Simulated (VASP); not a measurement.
# Be3Pd (I4/mmm) in VASP: notebook

Be3Pd is run at these levels: r2SCAN; tasks: single point.

Program: VASP 6.6.1. These are calculated values, not measurements. Logs are shortened: lines on timing, memory, paths and dates and some standing lists are left out, and cuts for length are marked.

### Step 1. The cell of the first run

It takes space group I4/mmm (No. 139, tetragonal). Conventional cell: a = 3.206 Å, b = 3.206 Å, c = 6.955 Å, α = 90.00°, β = 90.00°, γ = 90.00°. Be (site symmetry -4m2) has 8 Be at 2.27 to 2.36 Å and 4 Pd at 2.36 Å within 3.0 Å. Be (site symmetry 4/mmm) has 4 Pd at 2.27 Å and 8 Be at 2.36 Å within 3.0 Å. Within 3.0 Å of Pd (site symmetry 4/mmm) lie 12 Be at 2.27 to 2.36 Å.

### Step 2. Single point, r2SCAN

Contents of POSCAR:

```
Be3Pd
1.0
   -1.6030116802      1.6030116802      3.4774224263
    1.6030116802     -1.6030116802      3.4774224263
    1.6030116802      1.6030116802     -3.4774224263
Be Pd
3 1
Direct
    0.7500000000      0.2500000000      0.5000000000
    0.2500000000      0.7500000000      0.5000000000
    0.5000000000      0.5000000000      0.0000000000
    0.0000000000      0.0000000000      0.0000000000
```

Contents of INCAR.step1:

```
SYSTEM = Be3Pd
PREC = Accurate
ENCUT = 520
ISMEAR = 1
SIGMA = 0.1
LREAL = .False.
LASPH = .True.
NELM = 60
NBANDS = 16
GGA = PE
ALGO = Normal
EDIFF = 1E-4
LWAVE = .True.
LCHARG = .False.
```

Contents of INCAR.step2:

```
SYSTEM = Be3Pd
PREC = Accurate
ENCUT = 520
EDIFF = 1E-7
ISMEAR = 1
SIGMA = 0.1
LREAL = .False.
LASPH = .True.
NELM = 60
ALGO = Normal
ISIF = 2
LWAVE = .False.
LCHARG = .False.
METAGGA = R2SCAN
LMIXTAU = .True.
NBANDS = 16
ISTART = 1
```

Contents of KPOINTS:

```
regular mesh
0
Gamma
  10 10 10
  0 0 0
```

Potentials or basis: VASP PAW PBE potentials, release 64 (Be, Pd).

Run with:

```sh
cat potpaw_PBE.64/Be/POTCAR potpaw_PBE.64/Pd/POTCAR > POTCAR
cp INCAR.step1 INCAR
mpirun -np 1 vasp_std > vasp.out
cp INCAR.step2 INCAR
mpirun -np 1 vasp_std > vasp.out
```

OUTCAR:

```text
SYSTEM = Be3Pd
   PREC = Accurate
   ENCUT = 520
   EDIFF = 1E-7
   ISMEAR = 1
   LREAL = .False.
   LASPH = .True.
   NELM = 60
   ISIF = 2
   METAGGA = R2SCAN
   ISTART = 1

 ion  position               nearest neighbor table
   1  0.750  0.250  0.500-   2 2.27   2 2.27   2 2.27   2 2.27   4 2.36   3 2.36   4 2.36   4 2.36
                             3 2.36   3 2.36   4 2.36   3 2.36
   2  0.250  0.750  0.500-   1 2.27   1 2.27   1 2.27   1 2.27   4 2.36   3 2.36   4 2.36   3 2.36
                             4 2.36   4 2.36   3 2.36   3 2.36
   3  0.500  0.500  0.000-   4 2.27   4 2.27   4 2.27   4 2.27   2 2.36   1 2.36   2 2.36   1 2.36
                             2 2.36   2 2.36   1 2.36   1 2.36
   4  0.000  0.000  0.000-   3 2.27   3 2.27   3 2.27   3 2.27   2 2.36   1 2.36   2 2.36   2 2.36
                             1 2.36   1 2.36   2 2.36   1 2.36

  LATTYP: Found a body centered tetragonal cell.
 ALAT       =     3.2060233604
 C/A-ratio  =     2.1693057320

  Lattice vectors:

 A1 = (  -1.6030116802,   1.6030116802,   3.4774224263)
 A2 = (   1.6030116802,  -1.6030116802,   3.4774224263)
 A3 = (   1.6030116802,   1.6030116802,  -3.4774224263)

Analysis of symmetry for initial positions (statically):
=====================================================================
 Subroutine PRICEL returns:
 Original cell was already a primitive cell.

 Routine SETGRP: Setting up the symmetry group for a
 body centered tetragonal supercell.

 Subroutine GETGRP returns: Found 16 space group operations
 (whereof 16 operations were pure point group operations)
 out of a pool of 16 trial point group operations.

The static configuration has the point symmetry D_4h.

Analysis of symmetry for dynamics (positions and initial velocities):
=====================================================================
 Subroutine PRICEL returns:
 Original cell was already a primitive cell.

 Routine SETGRP: Setting up the symmetry group for a
 body centered tetragonal supercell.

 Subroutine GETGRP returns: Found 16 space group operations
 (whereof 16 operations were pure point group operations)
 out of a pool of 16 trial point group operations.

The dynamic configuration has the point symmetry D_4h.

 Subroutine INISYM returns: Found 16 space group operations
 (whereof 16 operations are pure point group operations),
 and found     1 'primitive' translations

----------------------------------------------------------------------------------------

                                     Primitive cell

  volume of cell :      35.7430

  direct lattice vectors                    reciprocal lattice vectors
    -1.603011680  1.603011680  3.477422426     0.000000000  0.311912886  0.143784660
     1.603011680 -1.603011680  3.477422426     0.311912886  0.000000000  0.143784660
     1.603011680  1.603011680 -3.477422426     0.311912886  0.311912886  0.000000000

  length of vectors
     4.151115468  4.151115468  4.151115468     0.343458407  0.343458407  0.441111434

  position of ions in fractional coordinates (direct lattice)
     0.750000000  0.250000000  0.500000000
     0.250000000  0.750000000  0.500000000
     0.500000000  0.500000000  0.000000000
     0.000000000  0.000000000  0.000000000

  ion indices of the primitive-cell ions
   primitive index   ion index
                 1           1
                 2           2
                 3           3
                 4           4

----------------------------------------------------------------------------------------

 KPOINTS: regular mesh

Automatic generation of k-mesh.
 Grid dimensions read from file:
 generate k-points for:   10   10   10

 Generating k-lattice:

  Cartesian coordinates                     Fractional coordinates (reciprocal lattice)
     0.000000000  0.031191289  0.014378466     0.100000000  0.000000000  0.000000000
     0.031191289  0.000000000  0.014378466     0.000000000  0.100000000  0.000000000
     0.031191289  0.031191289  0.000000000     0.000000000  0.000000000  0.100000000

  Length of vectors
     0.034345841  0.034345841  0.044111143

  Shift w.r.t. Gamma in fractional coordinates (k-lattice)
     0.000000000  0.000000000  0.000000000

 Subroutine IBZKPT returns following result:
 ===========================================

 Found    102 irreducible k-points:

 Following reciprocal coordinates:
            Coordinates               Weight
  0.000000  0.000000  0.000000      1.000000
  0.100000 -0.000000  0.000000      8.000000
  0.200000 -0.000000  0.000000      8.000000
  0.300000  0.000000  0.000000      8.000000
  0.400000  0.000000  0.000000      8.000000
  0.500000 -0.000000  0.000000      4.000000
[... 16 lines left out ...]
  0.300000  0.300000  0.000000      8.000000
  0.400000  0.300000 -0.000000     16.000000
 [... further k-points ...]
   k-points           NKPTS =    102   k-points in BZ     NKDIM =    102   number of bands    NBANDS=     16
   number of dos      NEDOS =    301   number of ions     NIONS =      4
   total plane-waves  NPLWV =  32768
   dimension x,y,z NGX =    32 NGY =   32 NGZ =   32
   dimension x,y,z NGXF=    64 NGYF=   64 NGZF=   64
   ions per type =               3   1
   NGX,Y,Z   is equivalent  to a cutoff of  12.82, 12.82, 12.82 a.u.
   NGXF,Y,Z  is equivalent  to a cutoff of  25.63, 25.63, 25.63 a.u.
 SYSTEM =  Be3Pd
   PREC   = accura    normal or accurate (medium, high low for compatibility)
   ISTART =      1    job   : 0-new  1-cont  2-samecut
   ICHARG =      0    charge: 1-file 2-atom 10-const
   ISPIN  =      1    spin polarized calculation?
   LNONCOLLINEAR =      F non collinear calculations
   LSORBIT =      F    spin-orbit coupling
   LASPH  =      T    aspherical Exc in radial PAW
   ENCUT  =  520.0 eV  38.22 Ry    6.18 a.u.   7.72  7.72  7.72*2*pi/ulx,y,z
   NELM   =     60;   NELMIN=  2; NELMDL=  0     # of ELM steps
   EDIFF  = 0.1E-06   stopping-criterion for ELM
   LREAL  =      F    real-space projection
   EDIFFG = 0.1E-05   stopping-criterion for IOM
   NSW    =      0    number of steps for IOM
   IBRION =     -1    ionic relax: 0-MD 1-quasi-New 2-CG
   NFREE  =      0    steps in history (QN), initial steepest desc. (CG)
   ISIF   =      2    stress and relaxation
   ISYM   =      2    0-nonsym 1-usesym 2-fastsym
   POTIM  = 0.5000    time-step for ionic-motion
   TEBEG  =    0.0;   TEEND  =   0.0 temperature during run
   PSTRESS=    0.0 pullay stress
   NELECT =      16.0000    total number of electrons
   NUPDOWN=      -1.0000    fix difference up-down
   EMIN   =  10.00;   EMAX   =-10.00  energy-range for DOS
   EFERMI =   0.00;   METHOD = LEGACY
   ISMEAR =     1;   SIGMA  =   0.10  broadening in eV -4-tet -1-fermi 0-gaus
   EFERMI_NEDOS =   21; number of points for ismear=-14 and -15
   IALGO  =     38    algorithm
   IMIX   =      4    mixing-type and parameters
     AMIX     =   0.40;   BMIX     =  1.00
     AMIX_MAG =   1.60;   BMIX_MAG =  1.00
  volume/ion in A,a.u.               =       8.94        60.30
  Fermi-wavevector in a.u.,A,eV,Ry     =   1.252327  2.366556 21.338343  1.568324
  Thomas-Fermi vector in A             =   2.386233
   LORBIT       =      0    0 simple, 1 ext, 2 COOP (PROOUT), +10 PAW based schemes
   METAGGA = R2SCAN    functional components
   LHFCALC =     F    Hartree Fock is set to
   AEXX    =    0.0000 exact exchange contribution
   IVDW    =     0    specifies the selected vdW correction
   LEPSILON=     F    determine dielectric tensor
   LRPA    =     F    only Hartree local field effects (RPA)
 non-spin polarized calculation
 Methfessel and Paxton  Order N= 1 SIGMA  =   0.10
  energy-cutoff  :      520.00
  volume of cell :       35.74
 maximum number of plane-waves:       989
   NGX = 15   NGY = 15   NGZ = 15

 number of electron      15.9999998 magnetization

 Free energy of the ion-electron system (eV)
  ---------------------------------------------------
  ext. energy  EPLUGINS =         0.00000000
  ---------------------------------------------------
  free energy    TOTEN  =       -37.04707381 eV

  energy without entropy =      -37.04731327  energy(sigma->0) =      -37.04715363

 E-fermi :   9.3014     XC(G=0): -12.8909

 val. band max:        9.2911889359   @ k =  -0.4000   0.2000   0.1000
 cond. band min:       9.3153792377   @ k =  -0.3000  -0.3000   0.1000
 fundamental gap:      0.0241903018
 Fermi energy:         9.3014218798

 k-point     1 :       0.0000    0.0000    0.0000
  band No.  band energies     occupation
      1      -2.0618      2.00000
      2       3.1548      2.00000
      3       3.6392      2.00000
      4       4.1458      2.00000
      5       4.1458      2.00000
      6       5.3057      2.00000
[... 8 lines left out ...]
     15      18.7796      0.00000
     16      22.6083      0.00000

 k-point     2 :       0.1000   -0.0000    0.0000
  band No.  band energies     occupation
      1      -1.8938      2.00000
      2       3.1892      2.00000
      3       3.6033      2.00000
      4       3.9363      2.00000
      5       4.2095      2.00000
      6       5.1347      2.00000
[... 8 lines left out ...]
     15      18.9375      0.00000
     16      21.7497      0.00000

 k-point     3 :       0.2000   -0.0000    0.0000
  band No.  band energies     occupation
      1      -1.4030      2.00000
      2       3.0927      2.00000
      3       3.2492      2.00000
      4       4.0526      2.00000
      5       4.3556      2.00000
      6       4.7619      2.00000
[... 8 lines left out ...]
     15      20.1137      0.00000
     16      20.4239      0.00000

 k-point     4 :       0.3000    0.0000    0.0000
  band No.  band energies     occupation
      1      -0.6363      2.00000
      2       2.5844      2.00000
      3       3.1144      2.00000
      4       4.2104      2.00000
      5       4.4566      2.00000
      6       4.7108      2.00000
[... 8 lines left out ...]
     15      19.5873      0.00000
     16      22.2471      0.00000

 k-point     5 :       0.4000    0.0000    0.0000
  band No.  band energies     occupation
      1       0.2759      2.00000
      2       2.2474      2.00000
      3       2.8064      2.00000
      4       3.9223      2.00000
      5       4.6876      2.00000
      6       4.8929      2.00000
[... 8 lines left out ...]
     15      20.4086      0.00000
     16      22.0739      0.00000

 k-point     6 :       0.5000   -0.0000    0.0000
  band No.  band energies     occupation
      1       0.8309      2.00000
      2       2.2074      2.00000
      3       2.4248      2.00000
      4       3.8142      2.00000
      5       4.6164      2.00000
      6       4.9713      2.00000
[... 8 lines left out ...]
     15      21.3985      0.00000
     16      21.8170      0.00000
[... 267 lines left out ...]
 k-point    21 :      -0.3000    0.2000    0.0000
  band No.  band energies     occupation
      1      -0.3380      2.00000
      2       2.9681      2.00000
      3       3.5075      2.00000
      4       3.8190      2.00000
      5       4.0239      2.00000
      6       4.4115      2.00000
[... 8 lines left out ...]
     15      21.4946      0.00000
     16      23.1591      0.00000

 k-point    22 :      -0.2000    0.2000    0.0000
  band No.  band energies     occupation
      1      -0.9838      2.00000
      2       3.3936      2.00000
      3       3.5461      2.00000
      4       3.7324      2.00000
      5       3.9275      2.00000
      6       4.3148      2.00000
[... 8 lines left out ...]
     15      20.7309      0.00000
     16      21.5334      0.00000

 k-point    23 :       0.3000    0.3000    0.0000
  band No.  band energies     occupation
      1       1.0319      2.00000
      2       2.4282      2.00000
      3       3.7110      2.00000
      4       3.7452      2.00000
      5       4.2224      2.00000
      6       4.5685      2.00000
[... 8 lines left out ...]
     15      21.5228      0.00000
     16      22.5111      0.00000

 k-point    24 :       0.4000    0.3000   -0.0000
  band No.  band energies     occupation
      1       1.7861      2.00000
      2       2.0535      2.00000
      3       3.6830      2.00000
      4       3.9351      2.00000
      5       4.3381      2.00000
      6       4.7060      2.00000
[... 8 lines left out ...]
     15      22.6527      0.00000
     16      23.3900      0.00000

 [... further k-points ...]

------------------------ aborting loop because EDIFF is reached ----------------------------------------

  FORCE on cell =-STRESS in cart. coord.  units (eV):
  Direction    XX          YY          ZZ          XY          YZ          ZX
  --------------------------------------------------------------------------------------
  -------------------------------------------------------------------------------------
  Total        4.2245071      4.2245071      4.0504489      0.0000000      0.0000000      0.0000000
  in kB      189.3632969    189.3632969    181.5611514      0.0000000      0.0000000      0.0000000
  external PRESSURE =     186.7625818 kB  Pullay stress =       0.0000000 kB

 VOLUME and BASIS-vectors are now :
 -----------------------------------------------------------------------------
  energy-cutoff  :      520.00
  volume of cell :       35.74
      direct lattice vectors                 reciprocal lattice vectors
    -1.603011680  1.603011680  3.477422426     0.000000000  0.311912886  0.143784660
     1.603011680 -1.603011680  3.477422426     0.311912886  0.000000000  0.143784660
     1.603011680  1.603011680 -3.477422426     0.311912886  0.311912886  0.000000000

 POSITION                                       TOTAL-FORCE (eV/Angst)
 -----------------------------------------------------------------------------------
     -0.00000      1.60301      1.73871         0.000000      0.000000     -0.000000
      1.60301     -0.00000      1.73871        -0.000000     -0.000000     -0.000000
      0.00000      0.00000      3.47742        -0.000000      0.000000      0.000000
      0.00000      0.00000      0.00000        -0.000000      0.000000      0.000000
 -----------------------------------------------------------------------------------
    total drift:                                0.000000     -0.000000     -0.000000

  FREE ENERGIE OF THE ION-ELECTRON SYSTEM (eV)
  ---------------------------------------------------
  free  energy   TOTEN  =       -37.0470738062 eV

  energy  without entropy=      -37.0473132718  energy(sigma->0) =      -37.04715363
```

Run time: 1.8 min. Hardware: 1 thread of Intel Xeon 6975P-C (Granite Rapids), shared host; peak memory 0.22 GiB.

Results:

```yaml
Free_energy: -37.0471 eV
Pressure: 18.7 GPa
Band_gap_on_the_k_mesh: zero (bands 8 and 9 overlap by 5.39 eV)
```

Levels at points of the mesh, in eV from the Fermi level:
```tsv
k point	band 6	band 7	band 8	band 9	band 10	band 11
(0.00, 0.00, 0.00)	-4.00	-2.22	3.75	3.75	4.63	4.63
(0.50, 0.00, 0.00)	-4.33	-2.58	-1.07	1.74	4.78	6.37
(0.50, 0.50, 0.00)	-4.09	-3.09	-3.03	-1.12	4.46	4.61
(0.50, 0.50, 0.50)	-4.15	-3.94	-0.40	-0.40	7.40	8.69
```

Caveat: the cell stands under pressure; the PAW data sets were made with another functional, which shifts forces and pressure a little.

### Step 3. Single point, r2SCAN

This run uses another cell than the first one, of 9.18 Å³/atom.

Contents of POSCAR:

```
Be3Pd
1.0
   -1.6177190309      1.6177190309      3.5093271665
    1.6177190309     -1.6177190309      3.5093271665
    1.6177190309      1.6177190309     -3.5093271665
Be Pd
3 1
Direct
    0.7500000000      0.2500000000      0.5000000000
    0.2500000000      0.7500000000      0.5000000000
    0.5000000000      0.5000000000      0.0000000000
    0.0000000000      0.0000000000      0.0000000000
```

Contents of INCAR.step1:

```
SYSTEM = Be3Pd
PREC = Accurate
ENCUT = 520
ISMEAR = 1
SIGMA = 0.1
LREAL = .FALSE.
LASPH = .TRUE.
NELM = 100
NBANDS = 16
GGA = PE
ALGO = Normal
EDIFF = 1E-4
LWAVE = .TRUE.
LCHARG = .FALSE.
```

Contents of INCAR.step2:

```
SYSTEM = Be3Pd
PREC = Accurate
ENCUT = 520
EDIFF = 1E-7
ISMEAR = 1
SIGMA = 0.1
LREAL = .FALSE.
LASPH = .TRUE.
NELM = 100
ALGO = Normal
ISIF = 2
LWAVE = .FALSE.
LCHARG = .TRUE.
METAGGA = R2SCAN
LMIXTAU = .TRUE.
LELF = .TRUE.
LVHAR = .TRUE.
NBANDS = 16
ISTART = 1
```

Contents of KPOINTS:

```
Automatic mesh
0
G
  10 10 10
  0 0 0
```

Potentials or basis: VASP PAW PBE potentials, release 64 (Be, Pd).

Run with:

```sh
cat potpaw_PBE.64/Be/POTCAR potpaw_PBE.64/Pd/POTCAR > POTCAR
cp INCAR.step1 INCAR
mpirun -np 1 vasp_std > vasp.out
cp INCAR.step2 INCAR
mpirun -np 1 vasp_std > vasp.out
```

It took 1.8 min on 1 thread of Intel Xeon 6975P-C (Granite Rapids), shared host; peak memory 0.21 GiB.

Results (log left out):

| Item | Value |
| --- | --- |
| Free energy | -37.1440 eV |
| Pressure | 12.7 GPa |
| Band gap on the k mesh | zero (bands 8 and 9 overlap by 5.34 eV) |

Stress tensor (GPa, compression positive):
```
12.87  0.00  0.00
 0.00 12.87  0.00
 0.00  0.00 12.32
```

Levels at points of the mesh, in eV from the Fermi level:
```tsv
k point	band 5	band 6	band 7	band 8	band 9	band 10	band 11	band 12
(0.00, 0.00, 0.00)	-5.02	-3.90	-2.13	3.71	3.71	4.53	4.53	6.22
(0.50, 0.00, 0.00)	-4.57	-4.22	-2.55	-1.06	1.68	4.73	6.24	7.90
(0.50, 0.50, 0.00)	-4.19	-3.97	-3.03	-2.95	-1.13	4.29	4.42	6.59
(0.50, 0.50, 0.50)	-4.06	-4.05	-3.85	-0.35	-0.35	7.26	8.61	9.13
```

Caveat: the cell stands under pressure; the PAW data sets were made with another functional, which shifts forces and pressure a little.

(Part 1 of 2 ends here.)

The gap in the log of VASP goes by the Fermi energy; the results here count the filled bands.